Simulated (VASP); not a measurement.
**A VASP 6.6.1 single-point calculation on YHSe**

INCAR

```
PREC = Accurate
NBANDS = 16
NELM = 120
NSW = 0
IBRION = -1
ENCUT = 520
GGA = PE
LASPH = .TRUE.
ISMEAR = -1
EDIFF = 1E-9
LREAL = .FALSE.
SIGMA = 0.02
LCHARG = .FALSE.
LWAVE = .FALSE.
ISIF = 2
```

KPOINTS

```
KPOINTS created by Atomic Simulation Environment
0
Gamma
12 12 6
0 0 0
```

POSCAR

```
Y  H  Se
 1.0000000000000000
     3.8389301557713029   -0.0000000000000000    0.0000000000000000
    -1.9194650778856515    3.3246110382521001   -0.0000000000000000
     0.0000000000000000   -0.0000000000000000    3.9187510120253957
 Y   H   Se
   1   1   1
Cartesian
 -0.0000000000000000  0.0000000000000000 -0.0000000000000000
  0.0000000000000001  2.2164073588347333 -0.0000000000000000
  1.9194650778856515  1.1082036794173666  1.9593755060126978
```

The recommended PBE PAW datasets give the neutral cell 18 valence electrons.

Command

```
mpirun -np 1 vasp_std
```

OSZICAR

```
N       E                     dE             d eps       ncg     rms          rms(c)
DAV:   1     0.600076875034E+02    0.60008E+02   -0.88467E+03  2432   0.106E+03
DAV:   2    -0.156305190566E+02   -0.75638E+02   -0.72521E+02  3264   0.210E+02
DAV:   3    -0.188208830855E+02   -0.31904E+01   -0.31750E+01  3360   0.346E+01
DAV:   4    -0.188978581621E+02   -0.76975E-01   -0.76955E-01  3184   0.511E+00
DAV:   5    -0.188989059103E+02   -0.10477E-02   -0.10477E-02  3256   0.513E-01    0.276E+01
DAV:   6    -0.178419428356E+02    0.10570E+01   -0.12872E+00  2928   0.663E+00    0.200E+01
DAV:   7    -0.177208031788E+02    0.12114E+00   -0.11878E+00  3264   0.631E+00    0.520E+00
DAV:   8    -0.176865010156E+02    0.34302E-01   -0.32719E-01  2688   0.321E+00    0.362E-01
DAV:   9    -0.176822440022E+02    0.42570E-02   -0.24030E-02  2616   0.920E-01    0.230E-01
DAV:  10    -0.176821551556E+02    0.88847E-04   -0.18520E-03  3256   0.285E-01    0.236E-01
DAV:  11    -0.176821606067E+02   -0.54510E-05   -0.14090E-04  2928   0.924E-02    0.398E-02
DAV:  12    -0.176821425562E+02    0.18050E-04   -0.95269E-05  3120   0.546E-02    0.142E-02
DAV:  13    -0.176821426032E+02   -0.46956E-07   -0.51158E-06  2960   0.163E-02    0.622E-03
DAV:  14    -0.176821424222E+02    0.18098E-06   -0.60287E-07  3552   0.402E-03    0.331E-03
DAV:  15    -0.176821422878E+02    0.13443E-06   -0.15619E-07  2728   0.259E-03    0.853E-04
DAV:  16    -0.176821423123E+02   -0.24589E-07   -0.14921E-08  3040   0.818E-04    0.709E-04
DAV:  17    -0.176821423129E+02   -0.53615E-09   -0.10656E-09  2232   0.212E-04
   1 F= -.17682142E+02 E0= -.17682142E+02  d E =-.531428E-12
```

Standard output (part)

```
POSCAR found type information on POSCAR Y H Se
 POSCAR found :  3 types and       3 ions
 LDA part: xc-table for (Slater+PW92), standard interpolation
 POSCAR, INCAR and KPOINTS ok, starting setup
 WAVECAR not read
 entering main loop
```

From OUTCAR

```
k-points           NKPTS =     76   k-points in BZ     NKDIM =     76   number of bands    NBANDS=     16

   NELECT =      18.0000    total number of electrons

   dimension x,y,z NGX =    30 NGY =   30 NGZ =   30
   dimension x,y,z NGXF=    60 NGYF=   60 NGZF=   60

  energy-cutoff  :      520.00
  volume of cell :       50.01
      direct lattice vectors                 reciprocal lattice vectors
     3.838930156  0.000000000  0.000000000     0.260489240  0.150393533  0.000000000
    -1.919465078  3.324611038  0.000000000     0.000000000  0.300787066  0.000000000
     0.000000000  0.000000000  3.918751012     0.000000000  0.000000000  0.255183347

 k-points in reciprocal lattice and weights: KPOINTS created by Atomic Simulation Env
   0.00000000  0.00000000  0.00000000       0.001
   0.08333333  0.00000000  0.00000000       0.007
   0.16666667  0.00000000  0.00000000       0.007
   0.25000000  0.00000000  0.00000000       0.007
   0.33333333  0.00000000  0.00000000       0.007
   0.41666667  0.00000000  0.00000000       0.007
   0.50000000  0.00000000  0.00000000       0.003
   0.08333333  0.08333333  0.00000000       0.007
   ...

 E-fermi :   4.3172

 k-point     1 :       0.0000    0.0000    0.0000
  band No.  band energies     occupation
      1     -38.1906      2.00000
      2     -18.1750      2.00000
      3     -18.0707      2.00000
      4     -18.0707      2.00000
      5      -9.1959      2.00000
      6       0.3583      2.00000
      7       2.2978      2.00000
      8       2.4497      2.00000
      9       2.4497      2.00000
     10       5.4427      0.00000
     11       7.7857      0.00000
     12       7.7857      0.00000
     13       7.9783      0.00000
     14       7.9783      0.00000
     15      10.9577      0.00000
     16      13.0236      0.00000

 k-point     2 :       0.0833    0.0000    0.0000
  band No.  band energies     occupation
      1     -38.1892      2.00000
      2     -18.1722      2.00000
      3     -18.0933      2.00000
      4     -18.0750      2.00000
      5      -9.1381      2.00000
      6       0.2828      2.00000
      7       2.2415      2.00000
      8       2.2679      2.00000
      9       2.4631      2.00000
     10       5.8464      0.00000
     11       7.4219      0.00000
     12       7.7951      0.00000
     13       7.9282      0.00000
     14       8.0713      0.00000
     15      11.3028      0.00000
     16      12.9902      0.00000

 k-point     3 :       0.1667    0.0000    0.0000
  band No.  band energies     occupation
      1     -38.1852      2.00000
      2     -18.1643      2.00000
      3     -18.1543      2.00000
      4     -18.0867      2.00000
      5      -8.9779      2.00000
      6       0.0046      2.00000
      7       2.0522      2.00000
      8       2.0975      2.00000
      9       2.4941      2.00000
     10       6.3984      0.00000
     11       7.0846      0.00000
     12       7.7972      0.00000
     13       7.8590      0.00000
     14       8.2879      0.00000
     15      11.6541      0.00000
     16      13.3023      0.00000

 ...

  Total        0.0782094      0.0782094     -0.0050743      0.0000000     -0.0000000     -0.0000000
  in kB        2.5053634      2.5053634     -0.1625505      0.0000000     -0.0000000     -0.0000000
  external PRESSURE =       1.6160588 kB  Pullay stress =       0.0000000 kB

 POSITION                                       TOTAL-FORCE (eV/Angst)
 -----------------------------------------------------------------------------------
      0.00000      0.00000      0.00000         0.000000     -0.000000      0.000000
      0.00000      2.21641      0.00000        -0.000000      0.000000      0.000000
      1.91947      1.10820      1.95938        -0.000000      0.000000      0.000000
 -----------------------------------------------------------------------------------
    total drift:                               -0.000000      0.000000     -0.000000

  FREE ENERGIE OF THE ION-ELECTRON SYSTEM (eV)
  ---------------------------------------------------
  free  energy   TOTEN  =       -17.6821423129 eV

  energy  without entropy=      -17.6821423129  energy(sigma->0) =      -17.68214231
```

It converged. Results: gap between bands v and c on the k mesh 1.55 eV; least direct gap on the k mesh 1.92 eV; pressure 0.2 GPa. Band v is the last that the valence electrons fill when counted band by band, and c is the next.

On sound settings PBE gives a gap of 1.55 eV on its mesh and a pressure of 0.2 GPa for the intended cell.

The run took about 78 s on one core of a shared host (Intel Xeon Platinum 8488C) and held 0.24 GiB at most.
